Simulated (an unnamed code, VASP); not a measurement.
# Ge (Germanium): VASP beside the unnamed code

Wanted: the spread between two codes on one cell, functional and k mesh. The cell is taken from a series of runs on this material, whose earlier steps may have relaxed, scaled, displaced or heated it; both programs get it as it stands.

Main program and level: unnamed code; plane waves, with VASP 6.6.1 beside it; PBEsol.

### 1. The structure

Symmetry: Fd-3m, No. 227, cubic system. The conventional cell has a = 5.638 Å, b = 5.638 Å, c = 5.638 Å, α = 90.00°, β = 90.00°, γ = 90.00°. Nearest to Ge lie 4 Ge at 2.44 Å.

Coordinates:

```xyz
2
Lattice="0.0000 2.8188 2.8188 2.8188 0.0000 2.8188 2.8188 2.8188 0.0000" Properties=species:S:1:pos:R:3 pbc="T T T"
Ge    2.8188    2.8188    2.8188
Ge    4.2282    4.2282    4.2282
```

### 2. VASP: zone-centre phonons, PBEsol

Second derivatives magnify differences that forces hide, and they need a tight electronic threshold.

Lines of VASP's logs that name or quote its potential files are left out.

Input file INCAR:

```
SYSTEM = Ge
PREC = Accurate
ENCUT = 500
EDIFF = 1E-08
NELM = 120
ISMEAR = 1
SIGMA = 0.2
LREAL = .FALSE.
ALGO = Normal
GGA = PS
NBANDS = 20
LORBIT = 11
LWAVE = .FALSE.
LCHARG = .FALSE.
ISIF = 2
IBRION = 8
LASPH = .TRUE.
GGA_COMPAT = .FALSE.
KPAR = 2
```

Input file POSCAR:

```
Ge
1.0
    0.0000000000      2.8188163409      2.8188163409
    2.8188163409      0.0000000000      2.8188163409
    2.8188163409      2.8188163409      0.0000000000
Ge
2
Direct
    0.5000000000      0.5000000000      0.5000000000
    0.7500000000      0.7500000000      0.7500000000
```

Input file KPOINTS:

```
Automatic mesh
0
Gamma
16 16 16
0 0 0
```

Potentials, in the order of the species: Ge_d (PBE family, release 64).

Command:

```console
$ mpirun -np 2 vasp_std
```

Numbers of over 12 decimals in the logs are rounded to 6 here.

Output:

```text
[banner, memory and clock lines left out]
running    2 mpi-ranks, on    1 nodes
 distrk:  each k-point on    1 cores,    2 groups
 distr:  one band on    1 cores,    1 groups

 POSCAR found type information on POSCAR Ge
 POSCAR found :  1 types and       2 ions
|                                                                             |
|               ----> ADVICE to this user running VASP <----                  |
|                                                                             |
|     You enforced a specific xc type in the INCAR file but a different       |
|     [... a line on the potential file left out ...]
|     I HOPE YOU KNOW WHAT YOU ARE DOING!                                     |
|                                                                             |

 LDA part: xc-table for (Slater+PW92), standard interpolation
 POSCAR, INCAR and KPOINTS ok, starting setup
 FFT: planning ... GRIDC
 FFT: planning ... GRID_SOFT
 FFT: planning ... GRID
 WAVECAR not read
 entering main loop
       N       E                     dE             d eps       ncg     rms          rms(c)
DAV:   1     0.182109738547E+03    0.18211E+03   -0.14502E+04  6236   0.376E+03
DAV:   2     0.155695383374E+02   -0.16654E+03   -0.16192E+03  5816   0.587E+02
DAV:   3    -0.922806056203E+01   -0.24798E+02   -0.24634E+02  6520   0.144E+02
DAV:   4    -0.100145758734E+02   -0.78652E+00   -0.78590E+00  6604   0.303E+01
DAV:   5    -0.100274839758E+02   -0.12908E-01   -0.12908E-01  6488   0.424E+00    0.331E+00
DAV:   6    -0.992048696359E+01    0.10700E+00   -0.37772E-02  7672   0.238E+00    0.188E+00
DAV:   7    -0.986953287891E+01    0.50954E-01   -0.62766E-02  6116   0.254E+00    0.157E-01
DAV:   8    -0.987056684764E+01   -0.10340E-02   -0.70273E-03  6640   0.120E+00    0.514E-02
DAV:   9    -0.987066911960E+01   -0.10227E-03   -0.23672E-04  6580   0.218E-01    0.103E-02
DAV:  10    -0.987068144864E+01   -0.12329E-04   -0.18556E-05  7432   0.378E-02    0.539E-03
DAV:  11    -0.987068259376E+01   -0.11451E-05   -0.43830E-06  7756   0.327E-02    0.133E-03
DAV:  12    -0.987068218323E+01    0.41053E-06   -0.78076E-07  7724   0.174E-02    0.295E-04
DAV:  13    -0.987068215860E+01    0.24628E-07   -0.17036E-08  5548   0.129E-03    0.129E-04
DAV:  14    -0.987068213132E+01    0.27280E-07   -0.43369E-09  3788   0.127E-03    0.267E-05
DAV:  15    -0.987068213275E+01   -0.14252E-08   -0.71539E-10  3368   0.362E-04
   1 F= -.98706821E+01 E0= -.98707585E+01  d E =0.229248E-03
 Linear response reoptimize wavefunctions to high precision
DAV:   1    -0.987068213531E+01   -0.25602E-08   -0.17799E-10  3608   0.177E-04
DAV:   2    -0.987068213530E+01    0.36380E-11   -0.46868E-11  3292   0.888E-05
 Linear response DOF=           1
 Linear response progress:
  Degree of freedom:   1/  1
       N       E                     dE             d eps       ncg     rms          rms(c)
RMM:   1    -0.186578200240E+00   -0.18658E+00    0.84475E+00 30101   0.451E+01
RMM:   2    -0.193787311569E+00   -0.72091E-02   -0.13411E-02 40276   0.110E+00    0.753E-02
RMM:   3    -0.193822983156E+00   -0.35672E-04   -0.95223E-04 42790   0.316E-01    0.436E-02
RMM:   4    -0.193737446072E+00    0.85537E-04   -0.63986E-05 45486   0.796E-02    0.461E-03
RMM:   5    -0.193738475325E+00   -0.10293E-05   -0.16735E-07 43707   0.173E-02    0.244E-03
RMM:   6    -0.193744968890E+00   -0.64936E-05   -0.23163E-07 44530   0.484E-03    0.305E-04
RMM:   7    -0.193743899557E+00    0.10693E-05    0.57638E-08 45530   0.146E-03    0.183E-04
RMM:   8    -0.193742635072E+00    0.12645E-05   -0.43848E-08 46060   0.539E-04    0.396E-05
RMM:   9    -0.193742572849E+00    0.62223E-07    0.87240E-09 46550   0.218E-04    0.193E-05
RMM:  10    -0.193742709006E+00   -0.13616E-06   -0.28178E-08 46669   0.960E-05    0.551E-06
RMM:  11    -0.193742741880E+00   -0.32874E-07   -0.32227E-08 47097   0.511E-05    0.258E-06
RMM:  12    -0.193742761462E+00   -0.19582E-07   -0.69634E-09 45119   0.326E-05    0.147E-06
RMM:  13    -0.193742773934E+00   -0.12472E-07   -0.42724E-09 39825   0.250E-05    0.331E-07
RMM:  14    -0.193742775956E+00   -0.20223E-08   -0.47266E-09 33266   0.213E-05    0.928E-08
 first order change of Fermi-energy   0.75774E-04
 force on displaced ion       1 direction 1 : -11.395  -0.000  -0.000
 Linear response finished
```

From OUTCAR (step 2):

```text
ion  position               nearest neighbor table
   1  0.500  0.500  0.500-   2 2.44   2 2.44   2 2.44   2 2.44
   2  0.750  0.750  0.750-   1 2.44   1 2.44   1 2.44   1 2.44

  LATTYP: Found a face centered cubic cell.
 ALAT       =     5.6376326818

 Subroutine GETGRP returns: Found 48 space group operations
 (whereof 24 operations were pure point group operations)

The static configuration has the point symmetry T_d .
 The point group associated with its full space group is O_h .

 Found    145 irreducible k-points:

   k-points           NKPTS =    145   k-points in BZ     NKDIM =    145   number of bands    NBANDS=     20

   dimension x,y,z NGX =    30 NGY =   30 NGZ =   30
   dimension x,y,z NGXF=    60 NGYF=   60 NGZF=   60

   ENCUT  =  500.0 eV  36.75 Ry    6.06 a.u.   7.27  7.27  7.27*2*pi/ulx,y,z

   NELECT =      28.0000    total number of electrons

 k-points in reciprocal lattice and weights: Automatic mesh
   0.00000000  0.00000000  0.00000000       0.000
   0.06250000  0.00000000  0.00000000       0.002
   0.12500000  0.00000000  0.00000000       0.002
   0.18750000  0.00000000  0.00000000       0.002
   0.25000000  0.00000000  0.00000000       0.002
   0.31250000  0.00000000  0.00000000       0.002
   0.37500000  0.00000000  0.00000000       0.002
   0.43750000  0.00000000  0.00000000       0.002
   0.50000000  0.00000000  0.00000000       0.001
[...]
-0.31250000  0.50000000  0.18750000       0.003
  -0.25000000  0.50000000  0.25000000       0.001

 average (electrostatic) potential at core
       1 -74.0705       2 -74.0705

  Total        0.3585855      0.3585855      0.3585855      0.0000000      0.0000000      0.0000000
  in kB       12.8254607     12.8254607     12.8254607      0.0000000      0.0000000      0.0000000
  external PRESSURE =      12.8254607 kB  Pullay stress =       0.0000000 kB

  energy-cutoff  :      500.00
  volume of cell :       44.80
      direct lattice vectors                 reciprocal lattice vectors
     0.000000000  2.818816341  2.818816341    -0.177379417  0.177379417  0.177379417
     2.818816341  0.000000000  2.818816341     0.177379417 -0.177379417  0.177379417
     2.818816341  2.818816341  0.000000000     0.177379417  0.177379417 -0.177379417

 POSITION                                       TOTAL-FORCE (eV/Angst)
 -----------------------------------------------------------------------------------
      2.81882      2.81882      2.81882        -0.000000     -0.000000     -0.000000
      4.22822      4.22822      4.22822         0.000000      0.000000      0.000000
 -----------------------------------------------------------------------------------
    total drift:                                0.000000     -0.000000     -0.000000

 Eigenvectors and eigenvalues of the dynamical matrix
 ----------------------------------------------------

   1 f  =    8.758468 THz    55.031075 2PiTHz  292.151032 cm-1    36.222095 meV
             X         Y         Z           dx          dy          dz
      2.818816  2.818816  2.818816     0.000000   -0.707107    0.000000
      4.228225  4.228225  4.228225     0.000000    0.707107    0.000000

   2 f  =    8.758468 THz    55.031075 2PiTHz  292.151032 cm-1    36.222095 meV
             X         Y         Z           dx          dy          dz
      2.818816  2.818816  2.818816    -0.707107    0.000000    0.000000
      4.228225  4.228225  4.228225     0.707107    0.000000    0.000000

   3 f  =    8.758468 THz    55.031075 2PiTHz  292.151032 cm-1    36.222095 meV
             X         Y         Z           dx          dy          dz
      2.818816  2.818816  2.818816     0.000000    0.000000   -0.707107
      4.228225  4.228225  4.228225     0.000000    0.000000    0.707107

   4 f  =    0.000000 THz     0.000000 2PiTHz    0.000000 cm-1     0.000000 meV
             X         Y         Z           dx          dy          dz
      2.818816  2.818816  2.818816     0.707107    0.000000    0.000000
      4.228225  4.228225  4.228225     0.707107    0.000000    0.000000

   5 f  =    0.000000 THz     0.000000 2PiTHz    0.000000 cm-1     0.000000 meV
             X         Y         Z           dx          dy          dz
      2.818816  2.818816  2.818816     0.000000    0.707107    0.000000
      4.228225  4.228225  4.228225     0.000000    0.707107    0.000000

   6 f  =    0.000000 THz     0.000000 2PiTHz    0.000000 cm-1     0.000000 meV
             X         Y         Z           dx          dy          dz
      2.818816  2.818816  2.818816     0.000000    0.000000    0.707107
      4.228225  4.228225  4.228225     0.000000    0.000000    0.707107

 ELASTIC MODULI CONTR FROM IONIC RELAXATION (kBar)
 Direction    XX          YY          ZZ          XY          YZ          ZX
 --------------------------------------------------------------------------------
 XX          -0.0000      0.0000      0.0000      0.0000      0.0000      0.0000
 YY           0.0000     -0.0000      0.0000      0.0000      0.0000      0.0000
 ZZ           0.0000      0.0000     -0.0000      0.0000      0.0000      0.0000
 XY           0.0000      0.0000      0.0000   -232.7633      0.0000      0.0000
 YZ           0.0000      0.0000      0.0000      0.0000   -232.7633      0.0000
 ZX           0.0000      0.0000      0.0000      0.0000      0.0000   -232.7633
 --------------------------------------------------------------------------------
```

The gap is under twice the smearing width, so the edge states are partly filled and the run can't tell a small gap from a semimetal. Methfessel-Paxton smearing is not meant for a cell with a gap.

### 3. The unnamed code: zone-centre phonons, PBEsol

The unnamed code runs on its PAW soft_1 files.

The same cell, functional, mesh and smearing now go to the unnamed code, which takes its cutoff from its data sets.

Input file input.yaml:

```yaml
crystal:
  lattice:
    - [0.0, 2.8188163409, 2.8188163409]
    - [2.8188163409, 0.0, 2.8188163409]
    - [2.8188163409, 2.8188163409, 0.0]
  atoms:
    - { symbol: Ge, position: [0.5, 0.5, 0.5] }
    - { symbol: Ge, position: [0.75, 0.75, 0.75] }
kpoints:
  mp_grid: { grid: [16, 16, 16] }
hamiltonian:
  xc: pbesol
  pseudopotentials: { kind: paw, paw: { folder: soft_1 }, xc_functional: pbe }
scf:
  occupations: { method: methfessel_paxton, width: 0.2 }
output:
  eigenvalues: true
phonons:
  method: dfpt
```

Command:

```console
$ dft run input.yaml --threads 4 --pin off --max-ram 10240MiB --backend cpu --events-out ev --progress --plain --runs-dir out
```

Output:

```text
zone centre: on kpoints.mp_grid the ground state, and the responses unless they are solved on pairs of k-points, stand on 349 of the mesh's 4096 k-points, reduced under 8 symmetry operations, with k and −k counted as one. Each operation leaves every solved displacement unchanged or reverses it
Engine: dft, x86_64-unknown-linux-gnu
Pseudopotentials: kind: paw
Pseudopotential: Ge, paw, valence charge 14, recommended cutoff 420 eV (normal), soft_1/Ge.paw
Functional definition: PBEsol
  exchange = pbesol_x
  correlation = pbesol_c
Crystal: 2 atoms, lattice volume = 44.795 Å³
Basis set: ecut = 420 eV, 893 PW (Γ), exchange–correlation on 64×64×64 points (8 copies of the dense FFT grid, shifted against one another)
Bands: 18, of which v1, the nominal top of the filled ones, is band 14 counted from 1 (13 counted from 0)
Symmetry: 48 space group operations
k-points: 349 of 4096 (irreducible under 8 space group operations, time reversal used)
Non-local potential: Ge, projectors of the file, l = 0: 2, l = 1: 2, l = 2: 3, l = 3: 1
PAW form: soft (Blöchl's): semilocal exchange-correlation on the pseudo side does not see the compensation charge
PAW frozen core: Ge, regenerated for the run's functional, and the local potential with it (the file was generated under x = pbe(κ = 0.804, μ = 0.219515), c = pbe(β = 0.066725))
PAW one-centre angular grid: Ge, 590 points (default); XC on 64 Gauss nodes
Initial density: superposition of atomic densities (chi_scale 0.1, normalization cell)
Initial wavefunctions: pseudopotential atomic-orbital guess
Functional: x = pbesol(κ = 0.804, μ = 0.123457), c = pbesol(β = 0.046)
SCF iter   1: F=—  HF=-8507.075609 eV  |F-HF|=—  |Δ(HF+E_count)|=         —  Δρ=3.59e-2  dr2=4.58e-1  ethr=3.10e-3  ⟨swp⟩=5.1  Hψ=28640  notcnv=0
preconditioner: auto → none  [insulator: Δε(μ)=0.199 eV  Ē_g=23.334 eV  σ=0.200 eV  W_gap=0.61  n_scr=14 (ndim 8)  ℏωp=29.4 eV  f_vac=0.000  D(μ)=0.02/eV (n_scr^D=0)  ε∞_Penn≈2.6]
SCF iter   2: F=—  HF=-8507.009646 eV  |F-HF|=—  |Δ(HF+E_count)|=   6.60e-2  S|Δr|=    0.00e0  Δρ=1.70e-2  dr2=8.53e-2  ethr=1.64e-3  ⟨swp⟩=1.0  Hψ=9075  notcnv=0
SCF iter   3: F=—  HF=-8507.003147 eV  |F-HF|=—  |Δ(HF+E_count)|=   6.50e-3  S|Δr|=    0.00e0  Δρ=1.71e-3  dr2=3.36e-4  ethr=3.05e-4  ⟨swp⟩=2.0  Hψ=7302  notcnv=0
SCF iter   4: F=—  HF=-8507.003377 eV  |F-HF|=—  |Δ(HF+E_count)|=   2.30e-4  S|Δr|=    0.00e0  Δρ=3.27e-4  dr2=3.54e-5  ethr=1.20e-6  ⟨swp⟩=2.0  Hψ=10913  notcnv=0
SCF iter   5: F=—  HF=-8507.003299 eV  |F-HF|=—  |Δ(HF+E_count)|=   7.81e-5  S|Δr|=    0.00e0  Δρ=7.01e-5  dr2=1.45e-6  ethr=1.26e-7  ⟨swp⟩=2.0  Hψ=11171  notcnv=0
SCF iter   6: F=—  HF=-8507.003299 eV  |F-HF|=—  |Δ(HF+E_count)|=   4.80e-7  S|Δr|=    0.00e0  Δρ=1.89e-5  dr2=1.01e-7  ethr=5.18e-9  ⟨swp⟩=2.6  Hψ=11387  notcnv=0
SCF iter   7: F=—  HF=-8507.003299 eV  |F-HF|=—  |Δ(HF+E_count)|=   4.93e-8  S|Δr|=    0.00e0  Δρ=8.55e-7  dr2=2.50e-10  ethr=3.62e-10  ⟨swp⟩=2.0  Hψ=11169  notcnv=0
SCF iter   8: F=-8507.003299 eV  HF=-8507.003299 eV  |F-HF|=3.64e-12  |Δ(HF+E_count)|=  2.36e-10  S|Δr|=    0.00e0  Δρ=4.68e-8  dr2=4.86e-13  ethr=1.00e-12  ⟨swp⟩=6.1  Hψ=28554  notcnv=0
SCF 1 converged in 8 iterations: F = -8507.003299 eV  dr2 = 4.86e-13
  greatest PAW one-centre occupation: 0.998 electrons in one spin orbital (limit 2), on the Ge atom at site 1 (counted from 0), in its partial waves of l = 2
DFPT response loops at Γ: preconditioner auto → Kerker (q_TF=auto, 2.523 Å⁻¹) (partly filled bands, converged f_vac=0.056); β = 1.00, the filter's whole step (`scf.mixing.beta` (0.50) is not read by the response loops under this deck's `scf.mixing.preconditioner`; to damp them name `kerker` or `kerker_dos`, under which they read `scf.mixing.beta`, and type it under 1.00, their step now; both keys bind the ground state too); Broyden in place of MSR1
SCF converged after 8 iterations
Stability not checked: this state was not tested for a lower state beside it, because cold or Methfessel-Paxton smearing, or corrected tetrahedra, fill the levels in a way that the test cannot read (fill_not_monotonic; see scf.lower_state_search)
Free energy (F): -8507.003299 eV
Harris-Foulkes:  -8507.003299 eV  (|F-HF|=3.64e-12)
Internal energy: -8507.003521 eV  (E = F + TS)
E sigma→0 (E₀):  -8507.003354 eV
Entropy (-TS):   0.000222 eV (0.111 meV/atom)
Fermi energy:    8.599232 eV
Step filling:    the computed levels leave a gap of 0.0815 eV = 0.4 smearing widths at the electron count; against every level under it full and every level over it empty, smearing changes F+E_penalty+E_count by +0.132 meV and its σ→0 estimate by +0.076 meV
--- Per-component energies (eV) ---
  E_band       = -300.258279
  E_kinetic    = 186.171533
  E_local      = -4488.602280  (includes V_loc(G=0)·N_el)
  E_nonlocal   = 438.989231
  E_hartree    = 2138.700572
  E_xc         = -142.412891
  E_vxc        = -130.622373  (∫ρ·V_xc dr)
  E_paw        = -3944.928763  (= ΣΔE_a)
  E_vpaw       = -583.595626  (= ΣTr[D̂ρ^β])
  E_aug_tail   = 0.000042  (compensation charges beyond the density's cutoff)
  E_ewald      = -2696.756839
  E_core_change = 1.835876  (= ΣΔE_core)
  E_smearing   = 0.000222  (= −TS)
  E_closure    = -0.000000  (closes the sum)
  Σ components = -8507.003299   (vs F -8507.003299, Δ=0.00e0)
--- Band table (eV; the first three rows and the last of 349) ---
  k-point 0: bands = [... 10 lower, -4.3232, 8.5515, 8.5515, 8.5515, 8.6331, 11.0824, 11.0824, 11.0824]
  k-point 1: bands = [... 10 lower, -4.2749, 7.4332, 8.4510, 8.4510, 9.4120, 11.2158, 11.2158, 11.2908]
  k-point 2: bands = [... 10 lower, -4.1306, 6.1924, 8.2097, 8.2097, 9.5966, 11.5379, 11.5379, 12.0311]
  k-point 348: bands = [... 10 lower, -0.2859, -0.2859, 4.5639, 4.5639, 12.8763, 12.8763, 13.1918, 13.1918]
--- Phonons (Γ-DFPT): 1 representative perturbation + reference, on 349 of 4096 k-points (Σ response iterations 3) ---
  k mesh reduced under 8 symmetry operations, with k and −k counted as one. Each operation leaves every solved displacement unchanged or reverses it
  ASR residual: 1.566e-6 → 0.000e0 eV/Å²; symmetrization residual: 1.666e-12 eV/Å²
  ASR residual per site (eV/Å²): 1.57e-6 1.57e-6
  Γ frequencies (cm⁻¹): 0.00 0.00 0.00 291.53 291.53 291.53
  non-analytic LO–TO correction: not included (Born effective charges unavailable; polar crystals: no LO–TO splitting at Γ)
```

The job ended after 12 s (4 threads of AMD EPYC 7B13 (Zen 3), shared host; peak memory 1.2 GiB).

The column dr2 measures how far the density is from self-consistency, as an energy; F and HF (Harris–Foulkes) agree once it is small.

### 4. Comparison

Known differences besides the potentials themselves: the cutoff is 420 eV in the unnamed code and 500 eV in VASP; the unnamed code makes its cores anew for this functional, VASP keeps those of its PBE data sets. Total energies have different zeros and are not compared.

Compared:

| quantity | unnamed code | VASP | difference |
| --- | --- | --- | --- |
| optical mode 1 to 3 (cm⁻¹) | 291.5 | 292.2 | -0.21 % |

Modes are paired by rising frequency, not by their patterns, so a pair may set unlike modes beside each other; they are those without the splitting of longitudinal modes.

### 5. What came out

- r.m.s. difference of the optical zone-centre modes, each program's sorted by frequency (zone-centre phonons, PBEsol): 0.62 cm⁻¹

What this shows: The r.m.s. difference of the optical zone-centre modes, each program's sorted by frequency is 0.62 cm⁻¹ (zone-centre phonons, PBEsol). Such differences can come from data sets, numerical settings and the points named under the comparisons, not from the functional's error against experiment.

[Lines on the potential files, build, host, timing and source positions are cut from VASP's logs without a mark.]

[Logs are printed without paths, hosts, clocks, repeated set-up lines and the standing remarks that a program may print on its own settings, such as how far it seeks lower states.]

[Hosts, paths, dates, database ids (printed as entryN), source tags and the programs' standing remarks are cut or masked in the printed files.]

[VASP runs that did not converge can be left out without a line of their own.]
